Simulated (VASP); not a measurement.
# HgPd (Cmmm) in VASP: notebook

Runs on HgPd. Level: PBEsol. Tasks: single point.

Everything below comes from runs of VASP 6.6.1. Logs are shortened: lines on timing, memory, paths and dates and some standing lists are left out, and cuts for length are marked.

### 1 The cell of the first run

It takes space group Cmmm (No. 65, orthorhombic). Conventional cell: a = 4.199 Å, b = 4.371 Å, c = 3.692 Å, α = 90.00°, β = 90.00°, γ = 90.00°. Within 3.7 Å of Hg (site symmetry mmm) lie 8 Pd at 2.80 to 2.86 Å and 6 Hg at 3.03 to 3.69 Å. Within 3.7 Å of Pd (site symmetry mmm) lie 8 Hg at 2.80 to 2.86 Å and 6 Pd at 3.03 to 3.69 Å.

### 2 Single point, PBEsol (strain -0.0400 x Voigt [0, 0, 0, 0, 0, 1])

INCAR

```
PREC = Accurate ; ENCUT = 520
EDIFF = 1E-6 ; ISMEAR = 0
SIGMA = 0.15 ; LREAL = False
LASPH = True ; NELM = 60
ALGO = Fast ; ISIF = 2
LWAVE = False ; LCHARG = True
GGA = PS ; LELF = True
LVHAR = True ; NBANDS = 18
```

KPOINTS

```
Automatic mesh
0
Gamma
  16 16 14
```

POSCAR

```
HgPd
1.0
    3.0299525574     -0.0605990511      0.0000000000
   -0.0605990511      3.0299525574      0.0000000000
    0.0000000000      0.0000000000      3.6920000000
Hg Pd
1 1
Direct
    0.0000000000      0.0000000000      0.0000000000
    0.5000000000      0.5000000000      0.5000000000
```

Potentials or basis: VASP PAW PBE potentials, release 64 (Hg, Pd).

Command:

```
> cat potpaw_PBE.64/Hg/POTCAR potpaw_PBE.64/Pd/POTCAR > POTCAR
> mpirun -np 1 vasp_std > vasp.out
```

OUTCAR:

```text
PREC = Accurate
   ENCUT = 520
   EDIFF = 1E-6
   ISMEAR = 0
   LREAL = False
   LASPH = True
   NELM = 60
   ISIF = 2
   GGA = PS

 ion  position               nearest neighbor table
   1  0.000  0.000  0.000-   2 2.80   2 2.80   2 2.80   2 2.80   2 2.86   2 2.86   2 2.86   2 2.86

   2  0.500  0.500  0.500-   1 2.80   1 2.80   1 2.80   1 2.80   1 2.86   1 2.86   1 2.86   1 2.86

  LATTYP: Found a base centered orthorhombic cell.
 ALAT       =     4.1993000001
 B/A-ratio  =     1.0408163265
 C/A-ratio  =     0.8791941514

  Lattice vectors:

 A1 = (   3.0299525574,  -0.0605990511,   0.0000000000)
 A2 = (  -0.0605990511,   3.0299525574,   0.0000000000)
 A3 = (   0.0000000000,   0.0000000000,   3.6920000000)

Analysis of symmetry for initial positions (statically):
=====================================================================
 Subroutine PRICEL returns:
 Original cell was already a primitive cell.

 Routine SETGRP: Setting up the symmetry group for a
 base centered orthorhombic supercell.

 Subroutine GETGRP returns: Found  8 space group operations
 (whereof  8 operations were pure point group operations)
 out of a pool of  8 trial point group operations.

The static configuration has the point symmetry D_2h.

Analysis of symmetry for dynamics (positions and initial velocities):
=====================================================================
 Subroutine PRICEL returns:
 Original cell was already a primitive cell.

 Routine SETGRP: Setting up the symmetry group for a
 base centered orthorhombic supercell.

 Subroutine GETGRP returns: Found  8 space group operations
 (whereof  8 operations were pure point group operations)
 out of a pool of  8 trial point group operations.

The dynamic configuration has the point symmetry D_2h.

 Subroutine INISYM returns: Found  8 space group operations
 (whereof  8 operations are pure point group operations),
 and found     1 'primitive' translations

----------------------------------------------------------------------------------------

                                     Primitive cell

  volume of cell :      33.8813

  direct lattice vectors                    reciprocal lattice vectors
     3.029952557 -0.060599051  0.000000000     0.330170239  0.006603405  0.000000000
    -0.060599051  3.029952557  0.000000000     0.006603405  0.330170239  0.000000000
     0.000000000  0.000000000  3.692000000     0.000000000  0.000000000  0.270855905

  length of vectors
[... 81 lines left out ...]
   NELM   =     60;   NELMIN=  2; NELMDL= -5     # of ELM steps
   EDIFF  = 0.1E-05   stopping-criterion for ELM
   LREAL  =      F    real-space projection
   EDIFFG = 0.1E-04   stopping-criterion for IOM
   NSW    =      0    number of steps for IOM
   IBRION =     -1    ionic relax: 0-MD 1-quasi-New 2-CG
   NFREE  =      0    steps in history (QN), initial steepest desc. (CG)
   ISIF   =      2    stress and relaxation
   ISYM   =      2    0-nonsym 1-usesym 2-fastsym
   POTIM  = 0.5000    time-step for ionic-motion
   TEBEG  =    0.0;   TEEND  =   0.0 temperature during run
   PSTRESS=    0.0 pullay stress
   NELECT =      22.0000    total number of electrons
   NUPDOWN=      -1.0000    fix difference up-down
   EMIN   =  10.00;   EMAX   =-10.00  energy-range for DOS
   EFERMI =   0.00;   METHOD = LEGACY
   ISMEAR =     0;   SIGMA  =   0.15  broadening in eV -4-tet -1-fermi 0-gaus
   EFERMI_NEDOS =   21; number of points for ismear=-14 and -15
   IALGO  =     68    algorithm
   IMIX   =      4    mixing-type and parameters
     AMIX     =   0.40;   BMIX     =  1.00
     AMIX_MAG =   1.60;   BMIX_MAG =  1.00
  volume/ion in A,a.u.               =      16.94       114.32
  Fermi-wavevector in a.u.,A,eV,Ry     =   1.417629  2.678930 27.343239  2.009671
  Thomas-Fermi vector in A             =   2.538839
   LORBIT       =      0    0 simple, 1 ext, 2 COOP (PROOUT), +10 PAW based schemes
   GGA     = PS    functional components
   LHFCALC =     F    Hartree Fock is set to
   AEXX    =    0.0000 exact exchange contribution
   IVDW    =     0    specifies the selected vdW correction
   LEPSILON=     F    determine dielectric tensor
   LRPA    =     F    only Hartree local field effects (RPA)
 non-spin polarized calculation
 RMM-DIIS sequential band-by-band and
 Gauss-broadening in eV      SIGMA  =   0.15
  energy-cutoff  :      520.00
  volume of cell :       33.88
 maximum number of plane-waves:       932
   NGX = 11   NGY = 11   NGZ = 13

 number of electron      21.9999997 magnetization

 Free energy of the ion-electron system (eV)
  ---------------------------------------------------
  ext. energy  EPLUGINS =         0.00000000
  ---------------------------------------------------
  free energy    TOTEN  =        -6.97819849 eV

  energy without entropy =       -6.97240815  energy(sigma->0) =       -6.97530332

 E-fermi :   6.7858     XC(G=0): -12.7344

 val. band max:        6.7846182060   @ k =   0.4375  -0.0000   0.3571
 cond. band min:       6.7990450611   @ k =   0.5000   0.1250   0.4286
 fundamental gap:      0.0144268551
 Fermi energy:         6.7857611246

 k-point     1 :       0.0000    0.0000    0.0000
  band No.  band energies     occupation
      1      -3.0043      2.00000
      2      -1.7726      2.00000
      3      -1.4944      2.00000
      4      -0.2918      2.00000
      5      -0.0907      2.00000
      6       0.2916      2.00000
[... 481 lines left out ...]
      5      -0.0871      2.00000
      6       0.2374      2.00000
[... 10 lines left out ...]
     17      22.6116      0.00000
     18      23.4371      0.00000

 [... further k-points ...]

------------------------ aborting loop because EDIFF is reached ----------------------------------------

  FORCE on cell =-STRESS in cart. coord.  units (eV):
  Direction    XX          YY          ZZ          XY          YZ          ZX
  --------------------------------------------------------------------------------------
  -------------------------------------------------------------------------------------
  Total        0.1943892      0.1943892      0.3965227      0.3512010      0.0000000      0.0000000
  in kB        9.1922793      9.1922793     18.7507674     16.6075950      0.0000000      0.0000000
  external PRESSURE =      12.3784420 kB  Pullay stress =       0.0000000 kB

 VOLUME and BASIS-vectors are now :
 -----------------------------------------------------------------------------
  energy-cutoff  :      520.00
  volume of cell :       33.88
      direct lattice vectors                 reciprocal lattice vectors
     3.029952557 -0.060599051  0.000000000     0.330170239  0.006603405  0.000000000
    -0.060599051  3.029952557  0.000000000     0.006603405  0.330170239  0.000000000
     0.000000000  0.000000000  3.692000000     0.000000000  0.000000000  0.270855905

 POSITION                                       TOTAL-FORCE (eV/Angst)
 -----------------------------------------------------------------------------------
      0.00000      0.00000      0.00000        -0.000000      0.000000      0.000000
      1.48468      1.48468      1.84600         0.000000      0.000000      0.000000
 -----------------------------------------------------------------------------------
    total drift:                                0.000000      0.000000     -0.000000

  FREE ENERGIE OF THE ION-ELECTRON SYSTEM (eV)
  ---------------------------------------------------
  free  energy   TOTEN  =        -6.9781984947 eV

  energy  without entropy=       -6.9724081454  energy(sigma->0) =       -6.97530332
```

stdout:

```text
POSCAR found type information on POSCAR HgPd
 POSCAR found :  2 types and       2 ions
 scaLAPACK will be used
 -----------------------------------------------------------------------------
|                                                                             |
|                                                                             |
|     You enforced a specific xc type in the INCAR file but a different       |
|     I HOPE YOU KNOW WHAT YOU ARE DOING!                                     |
|                                                                             |
 -----------------------------------------------------------------------------

 LDA part: xc-table for (Slater+PW92), standard interpolation
 POSCAR, INCAR and KPOINTS ok, starting setup
 FFT: planning ... GRIDC
 FFT: planning ... GRID_SOFT
 FFT: planning ... GRID
 WAVECAR not read
 entering main loop
```

It took 2.2 min on 1 thread of AMD EPYC 9R45 (Zen 5), shared host; peak memory 0.43 GiB.

Results:

- Free energy: -6.9782 eV
- Pressure: 1.2 GPa
- Band gap on the k mesh: zero (bands 11 and 12 overlap by 3.79 eV)

Stress tensor (GPa, compression positive):
```
0.92 1.66 0.00
1.66 0.92 0.00
0.00 0.00 1.88
```

Caveat: the cell differs from its parent crystal (strain -0.0400 x Voigt [0, 0, 0, 0, 0, 1]); the PAW data sets were made with another functional, which shifts forces and pressure a little; spin-orbit coupling is left out, which moves the levels of the heavy elements.

### 3 Single point, PBEsol (strain +0.0300 x Voigt [0, 0, 0, 0, 0, 1])

INCAR

```
PREC     = Accurate       # precision mode
ENCUT    = 520            # plane-wave cutoff, eV
EDIFF    = 1E-6           # SCF threshold, eV
ISMEAR   = 0              # smearing method
SIGMA    = 0.15           # smearing width, eV
LREAL    = F              # projectors in reciprocal space
LASPH    = T              # aspherical terms in the spheres
NELM     = 60             # most SCF steps
ALGO     = Fast           # electronic algorithm
ISIF     = 2              # what is computed and relaxed
LWAVE    = F              # write WAVECAR
LCHARG   = T              # write CHGCAR
GGA      = PS             # functional
LELF     = T              # ELF
LVHAR    = T            
NBANDS   = 18             # bands
```

KPOINTS is that of step 2.

POSCAR

```
HgPd
1.0
    3.0299525574      0.0454492884      0.0000000000
    0.0454492884      3.0299525574      0.0000000000
    0.0000000000      0.0000000000      3.6920000000
Hg Pd
1 1
Direct
    0.0000000000      0.0000000000      0.0000000000
    0.5000000000      0.5000000000      0.5000000000
```

Potentials or basis: VASP PAW PBE potentials, release 64 (Hg, Pd).

Command:

```
> cat potpaw_PBE.64/Hg/POTCAR potpaw_PBE.64/Pd/POTCAR > POTCAR
> mpirun -np 1 vasp_std > vasp.out
```

Run time: 2 min. Hardware: 1 thread of AMD EPYC 9R45 (Zen 5), shared host; peak memory 0.42 GiB.

The run converged. Its results:

* Free energy: -6.9813 eV
* Pressure: 1.1 GPa
* Band gap on the k mesh: zero (bands 11 and 12 overlap by 3.80 eV)

Stress tensor (GPa, compression positive):
```
 0.85 -1.25  0.00
-1.25  0.85  0.00
 0.00  0.00  1.73
```

Levels at points of the mesh, in eV from the Fermi level:
```csv
k point,band 7,band 8,band 9,band 10,band 11,band 12,band 13,band 14,band 15,band 16
"(0.00, 0.00, 0.00)",-3.36,-2.73,-1.57,-1.46,-1.38,2.67,8.13,8.14,8.50,14.91
"(0.50, 0.00, 0.00)",-3.67,-3.50,-3.48,-2.46,-1.97,0.20,9.96,10.19,11.10,11.28
"(0.50, 0.50, 0.00)",-1.78,-1.71,-1.60,-0.85,-0.36,0.10,3.15,6.35,10.27,10.74
"(0.00, 0.00, 0.50)",-5.52,-3.81,-2.45,-2.36,-1.85,-1.56,12.79,12.95,14.10,14.28
"(0.50, 0.00, 0.50)",-3.01,-1.70,-1.54,-1.50,-1.36,-0.91,2.00,4.46,13.48,13.99
"(0.50, 0.50, 0.50)",-4.14,-4.06,-1.68,-0.84,1.52,5.28,5.66,6.17,6.63,6.87
```

Caveat: the cell differs from its parent crystal (strain +0.0300 x Voigt [0, 0, 0, 0, 0, 1]); the PAW data sets were made with another functional, which shifts forces and pressure a little; spin-orbit coupling is left out, which moves the levels of the heavy elements.
